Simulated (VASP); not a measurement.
# Ba3N (P6_3/mcm) in VASP: single point with PBE

Aim: the single point of Ba3N with PBE.

Program: VASP 6.6.1. These are calculated values, not measurements. Logs are shortened: lines on timing, memory, paths and dates and some standing lists are left out, and cuts for length are marked.

### Step 1. The crystal as given

It takes space group P6_3/mcm (No. 193, hexagonal). Conventional cell: a = 7.796 Å, b = 7.796 Å, c = 7.111 Å, α = 90.00°, β = 90.00°, γ = 120.00°. Around Ba (site symmetry m2m) lie 2 N at 2.75 Å. Around N (site symmetry -3m) lie 6 Ba at 2.75 Å.

The cell comes from a database or a generator and needn't be the stable form of this composition.

### Step 2. Single point, PBE

INCAR

```
PREC     = Accurate       # precision mode
ENCUT    = 520            # plane-wave cutoff, eV
EDIFF    = 1E-6           # SCF threshold, eV
ISMEAR   = 0              # smearing method
SIGMA    = 0.1            # smearing width, eV
LREAL    = False          # projectors in reciprocal space
LASPH    = True           # aspherical terms in the spheres
NELM     = 100            # most SCF steps
ALGO     = Fast           # electronic algorithm
ISIF     = 2              # what is computed and relaxed
LWAVE    = False          # write WAVECAR
LCHARG   = True           # write CHGCAR
GGA      = PE             # functional
LELF     = True           # ELF
LVHAR    = True         
NBANDS   = 45             # bands
```

KPOINTS

```
regular mesh
0
Gamma
  3 3 4
```

POSCAR

```
Ba3N
1.0
    7.7955913500      0.0000000000      0.0000000000
   -3.8977956800      6.7511801700      0.0000000000
    0.0000000000      0.0000000000      7.1110210400
Ba N
6 2
Direct
    0.0000000000      0.7306950100      0.7500000000
    0.0000000000      0.2693049900      0.2500000000
    0.7306950100      0.7306950100      0.2500000000
    0.7306950100      0.0000000000      0.7500000000
    0.2693049900      0.2693049900      0.7500000000
    0.2693049900      0.0000000000      0.2500000000
    0.0000000000      0.0000000000      0.5000000000
    0.0000000000      0.0000000000      0.0000000000
```

Potentials or basis: VASP PAW PBE potentials, release 64 (Ba_sv, N).

Run with:

```bash
$ cat potpaw_PBE.64/Ba_sv/POTCAR potpaw_PBE.64/N/POTCAR > POTCAR
$ mpirun -np 1 vasp_std > vasp.out
```

OUTCAR:

```text
PREC = Accurate
   ENCUT = 520
   EDIFF = 1E-6
   ISMEAR = 0
   LREAL = False
   LASPH = True
   NELM = 100
   ISIF = 2
   GGA = PE

 ion  position               nearest neighbor table
   1  0.000  0.731  0.750-   7 2.75   8 2.75   4 3.64   5 3.64   3 4.13   3 4.13   6 4.13   6 4.13

   2  0.000  0.269  0.250-   7 2.75   8 2.75   6 3.64   3 3.64   5 4.13   5 4.13   4 4.13   4 4.13

   3  0.731  0.731  0.250-   7 2.75   8 2.75   6 3.64   2 3.64   1 4.13   1 4.13   4 4.13   4 4.13

   4  0.731  0.000  0.750-   7 2.75   8 2.75   5 3.64   1 3.64   2 4.13   2 4.13   3 4.13   3 4.13

   5  0.269  0.269  0.750-   7 2.75   8 2.75   4 3.64   1 3.64   2 4.13   2 4.13   6 4.13   6 4.13

   6  0.269  0.000  0.250-   7 2.75   8 2.75   3 3.64   2 3.64   1 4.13   1 4.13   5 4.13   5 4.13

   7  0.000  0.000  0.500-   4 2.75   6 2.75   5 2.75   3 2.75   1 2.75   2 2.75
   8  0.000  0.000  0.000-   4 2.75   6 2.75   5 2.75   3 2.75   1 2.75   2 2.75

  LATTYP: Found a hexagonal cell.
 ALAT       =     7.7955913500
 C/A-ratio  =     0.9121849416

  Lattice vectors:

 A1 = (   7.7955913500,   0.0000000000,   0.0000000000)
 A2 = (  -3.8977956800,   6.7511801700,   0.0000000000)
 A3 = (   0.0000000000,   0.0000000000,   7.1110210400)

Analysis of symmetry for initial positions (statically):
=====================================================================
 Subroutine PRICEL returns:
 Original cell was already a primitive cell.

 Routine SETGRP: Setting up the symmetry group for a
 hexagonal supercell.

 Subroutine GETGRP returns: Found 24 space group operations
 (whereof 12 operations were pure point group operations)
 out of a pool of 24 trial point group operations.

The static configuration has the point symmetry D_3d.
 The point group associated with its full space group is D_6h.

Analysis of symmetry for dynamics (positions and initial velocities):
=====================================================================
 Subroutine PRICEL returns:
 Original cell was already a primitive cell.

 Routine SETGRP: Setting up the symmetry group for a
 hexagonal supercell.

 Subroutine GETGRP returns: Found 24 space group operations
 (whereof 12 operations were pure point group operations)
 out of a pool of 24 trial point group operations.

The dynamic configuration has the point symmetry D_3d.
 The point group associated with its full space group is D_6h.

 Subroutine INISYM returns: Found 24 space group operations
 (whereof 12 operations are pure point group operations),
 and found     1 'primitive' translations

----------------------------------------------------------------------------------------

                                     Primitive cell

  volume of cell :     374.2491

  direct lattice vectors                    reciprocal lattice vectors
     7.795591350  0.000000000  0.000000000     0.128277632  0.074061125  0.000000000
    -3.897795680  6.751180170  0.000000000     0.000000000  0.148122250  0.000000000
     0.000000000  0.000000000  7.111021040     0.000000000  0.000000000  0.140626781

  length of vectors
     7.795591350  7.795591373  7.111021040     0.148122251  0.148122250  0.140626781

  position of ions in fractional coordinates (direct lattice)
     0.000000000  0.730695010  0.750000000
     0.000000000  0.269304990  0.250000000
     0.730695010  0.730695010  0.250000000
     0.730695010  0.000000000  0.750000000
     0.269304990  0.269304990  0.750000000
     0.269304990  0.000000000  0.250000000
     0.000000000  0.000000000  0.500000000
     0.000000000  0.000000000  0.000000000

  ion indices of the primitive-cell ions
   primitive index   ion index
                 1           1
                 2           2
                 3           3
                 4           4
                 5           5
                 6           6
                 7           7
                 8           8

----------------------------------------------------------------------------------------

 KPOINTS: regular mesh

Automatic generation of k-mesh.
 Grid dimensions read from file:
 generate k-points for:    3    3    4

 Generating k-lattice:

  Cartesian coordinates                     Fractional coordinates (reciprocal lattice)
     0.042759211  0.024687042  0.000000000     0.333333333 -0.000000000  0.000000000
     0.000000000  0.049374083  0.000000000     0.000000000  0.333333333  0.000000000
     0.000000000  0.000000000  0.035156695     0.000000000  0.000000000  0.250000000

  Length of vectors
     0.049374084  0.049374083  0.035156695

  Shift w.r.t. Gamma in fractional coordinates (k-lattice)
     0.000000000  0.000000000  0.000000000

 Subroutine IBZKPT returns following result:
 ===========================================

 Found      9 irreducible k-points:

 Following reciprocal coordinates:
            Coordinates               Weight
  0.000000  0.000000  0.000000      1.000000
  0.333333  0.000000  0.000000      6.000000
  0.333333  0.333333  0.000000      2.000000
  0.000000  0.000000  0.250000      2.000000
  0.333333  0.000000  0.250000     12.000000
  0.333333  0.333333  0.250000      4.000000
  0.000000  0.000000  0.500000      1.000000
  0.333333  0.000000  0.500000      6.000000
  0.333333  0.333333  0.500000      2.000000
   k-points           NKPTS =      9   k-points in BZ     NKDIM =      9   number of bands    NBANDS=     45
   number of dos      NEDOS =    301   number of ions     NIONS =      8
   total plane-waves  NPLWV = 194400
   dimension x,y,z NGX =    60 NGY =   60 NGZ =   54
   dimension x,y,z NGXF=   120 NGYF=  120 NGZF=  108
   ions per type =               6   2
   NGX,Y,Z   is equivalent  to a cutoff of  12.80, 12.80, 12.62 a.u.
   NGXF,Y,Z  is equivalent  to a cutoff of  25.59, 25.59, 25.25 a.u.
 SYSTEM =  unknown system
   PREC   = accura    normal or accurate (medium, high low for compatibility)
   ISTART =      0    job   : 0-new  1-cont  2-samecut
   ICHARG =      2    charge: 1-file 2-atom 10-const
   ISPIN  =      1    spin polarized calculation?
   LNONCOLLINEAR =      F non collinear calculations
   LSORBIT =      F    spin-orbit coupling
   LASPH  =      T    aspherical Exc in radial PAW
   ENCUT  =  520.0 eV  38.22 Ry    6.18 a.u.  14.49 14.49 13.22*2*pi/ulx,y,z
   NELM   =    100;   NELMIN=  2; NELMDL= -5     # of ELM steps
   EDIFF  = 0.1E-05   stopping-criterion for ELM
   LREAL  =      F    real-space projection
   EDIFFG = 0.1E-04   stopping-criterion for IOM
   NSW    =      0    number of steps for IOM
   IBRION =     -1    ionic relax: 0-MD 1-quasi-New 2-CG
   NFREE  =      0    steps in history (QN), initial steepest desc. (CG)
   ISIF   =      2    stress and relaxation
   ISYM   =      2    0-nonsym 1-usesym 2-fastsym
   POTIM  = 0.5000    time-step for ionic-motion
   TEBEG  =    0.0;   TEEND  =   0.0 temperature during run
   PSTRESS=    0.0 pullay stress
   NELECT =      70.0000    total number of electrons
   NUPDOWN=      -1.0000    fix difference up-down
   EMIN   =  10.00;   EMAX   =-10.00  energy-range for DOS
   EFERMI =   0.00;   METHOD = LEGACY
   ISMEAR =     0;   SIGMA  =   0.10  broadening in eV -4-tet -1-fermi 0-gaus
   EFERMI_NEDOS =   21; number of points for ismear=-14 and -15
   IALGO  =     68    algorithm
   IMIX   =      4    mixing-type and parameters
     AMIX     =   0.40;   BMIX     =  1.00
     AMIX_MAG =   1.60;   BMIX_MAG =  1.00
  volume/ion in A,a.u.               =      46.78       315.69
  Fermi-wavevector in a.u.,A,eV,Ry     =   0.936240  1.769237 11.926128  0.876546
  Thomas-Fermi vector in A             =   2.063229
   LORBIT       =      0    0 simple, 1 ext, 2 COOP (PROOUT), +10 PAW based schemes
   GGA     = PE    functional components
   LHFCALC =     F    Hartree Fock is set to
   AEXX    =    0.0000 exact exchange contribution
   IVDW    =     0    specifies the selected vdW correction
   LEPSILON=     F    determine dielectric tensor
   LRPA    =     F    only Hartree local field effects (RPA)
 non-spin polarized calculation
 RMM-DIIS sequential band-by-band and
 Gauss-broadening in eV      SIGMA  =   0.10
  energy-cutoff  :      520.00
  volume of cell :      374.25
 maximum number of plane-waves:     10125
 NGX is ok and might be reduce to    60
   NGX = 29   NGY = 29   NGZ = 27

 number of electron      69.9999996 magnetization

 Free energy of the ion-electron system (eV)
  ---------------------------------------------------
  ext. energy  EPLUGINS =         0.00000000
  ---------------------------------------------------
  free energy    TOTEN  =       -30.57404187 eV

  energy without entropy =      -30.54637011  energy(sigma->0) =      -30.56020599

 E-fermi :   1.8984     XC(G=0):  -7.5201

 val. band max:        1.8778747725   @ k =   0.3333   0.3333   0.5000
 cond. band min:       1.9014025616   @ k =   0.3333   0.3333   0.2500
 fundamental gap:      0.0235277890
 Fermi energy:         1.8984214739

 k-point     1 :       0.0000    0.0000    0.0000
  band No.  band energies     occupation
      1     -26.7326      2.00000
      2     -26.6468      2.00000
      3     -26.5890      2.00000
      4     -26.5890      2.00000
      5     -26.5534      2.00000
      6     -26.5534      2.00000
[... 37 lines left out ...]
     44       3.1767      0.00000
     45       3.7177      0.00000

 k-point     2 :       0.3333    0.0000    0.0000
  band No.  band energies     occupation
      1     -26.7283      2.00000
      2     -26.6450      2.00000
      3     -26.5933      2.00000
      4     -26.5904      2.00000
      5     -26.5538      2.00000
      6     -26.5535      2.00000
[... 37 lines left out ...]
     44       3.7554      0.00000
     45       4.0201      0.00000

 k-point     3 :       0.3333    0.3333    0.0000
  band No.  band energies     occupation
      1     -26.7261      2.00000
      2     -26.6440      2.00000
      3     -26.5934      2.00000
      4     -26.5934      2.00000
      5     -26.5538      2.00000
      6     -26.5538      2.00000
[... 277 lines left out ...]
     44       3.0686      0.00000
     45       3.8248      0.00000

 k-point     9 :       0.3333    0.3333    0.5000
  band No.  band energies     occupation
      1     -26.6854      2.00000
      2     -26.6854      2.00000
      3     -26.5736      2.00000
      4     -26.5736      2.00000
      5     -26.5736      2.00000
      6     -26.5736      2.00000
[... 37 lines left out ...]
     44       3.7927      0.00000
     45       3.8116      0.00000

------------------------ aborting loop because EDIFF is reached ----------------------------------------

  FORCE on cell =-STRESS in cart. coord.  units (eV):
  Direction    XX          YY          ZZ          XY          YZ          ZX
  --------------------------------------------------------------------------------------
  -------------------------------------------------------------------------------------
  Total       -0.0269439     -0.0269439     -0.1613783      0.0000000     -0.0000000     -0.0000000
  in kB       -0.1153479     -0.1153479     -0.6908679      0.0000000     -0.0000000     -0.0000000
  external PRESSURE =      -0.3071879 kB  Pullay stress =       0.0000000 kB

 VOLUME and BASIS-vectors are now :
 -----------------------------------------------------------------------------
  energy-cutoff  :      520.00
  volume of cell :      374.25
      direct lattice vectors                 reciprocal lattice vectors
     7.795591350  0.000000000  0.000000000     0.128277632  0.074061125  0.000000000
    -3.897795680  6.751180170  0.000000000     0.000000000  0.148122250  0.000000000
     0.000000000  0.000000000  7.111021040     0.000000000  0.000000000  0.140626781

 POSITION                                       TOTAL-FORCE (eV/Angst)
 -----------------------------------------------------------------------------------
     -2.84810      4.93305      5.33327         0.040033     -0.069339     -0.000000
     -1.04970      1.81813      1.77776        -0.040033      0.069339      0.000000
      2.84810      4.93305      1.77776        -0.040033     -0.069339      0.000000
      5.69620      0.00000      5.33327        -0.080065     -0.000000      0.000000
      1.04970      1.81813      5.33327         0.040033      0.069339     -0.000000
      2.09939      0.00000      1.77776         0.080065      0.000000     -0.000000
      0.00000      0.00000      3.55551        -0.000000      0.000000      0.000000
      0.00000      0.00000      0.00000        -0.000000      0.000000      0.000000
 -----------------------------------------------------------------------------------
    total drift:                                0.000000     -0.000000     -0.000000

  FREE ENERGIE OF THE ION-ELECTRON SYSTEM (eV)
  ---------------------------------------------------
  free  energy   TOTEN  =       -30.5740418674 eV

  energy  without entropy=      -30.5463701078  energy(sigma->0) =      -30.56020599
```

Wall time 5.5 min (1 thread of AMD EPYC 7R13 (Zen 3), shared host); peak memory 0.46 GiB.

Results:

| Item | Value |
| --- | --- |
| Free energy | -30.5740 eV |
| Pressure | 0.0 GPa |
| Largest force | 0.080 eV/Å |
| Band gap on the k mesh | none (metal or under the smearing width) |

Forces on the atoms (eV/Å):
```
Ba   0.040 -0.069  0.000
Ba  -0.040  0.069  0.000
Ba  -0.040 -0.069  0.000
Ba  -0.080  0.000  0.000
Ba   0.040  0.069  0.000
Ba   0.080  0.000  0.000
N    0.000  0.000  0.000
N    0.000  0.000  0.000
```

Levels at points of the mesh, in eV from the Fermi level:
| k point | band 32 | band 33 | band 34 | band 35 | band 36 | band 37 | band 38 | band 39 |
| --- | --- | --- | --- | --- | --- | --- | --- | --- |
| (0.00, 0.00, 0.00) | -1.99 | -1.65 | -0.28 | 0.33 | 0.39 | 0.39 | 0.71 | 0.83 |
| (0.00, 0.00, 0.50) | -2.19 | -0.94 | -0.94 | 0.66 | 0.76 | 0.95 | 0.95 | 0.95 |
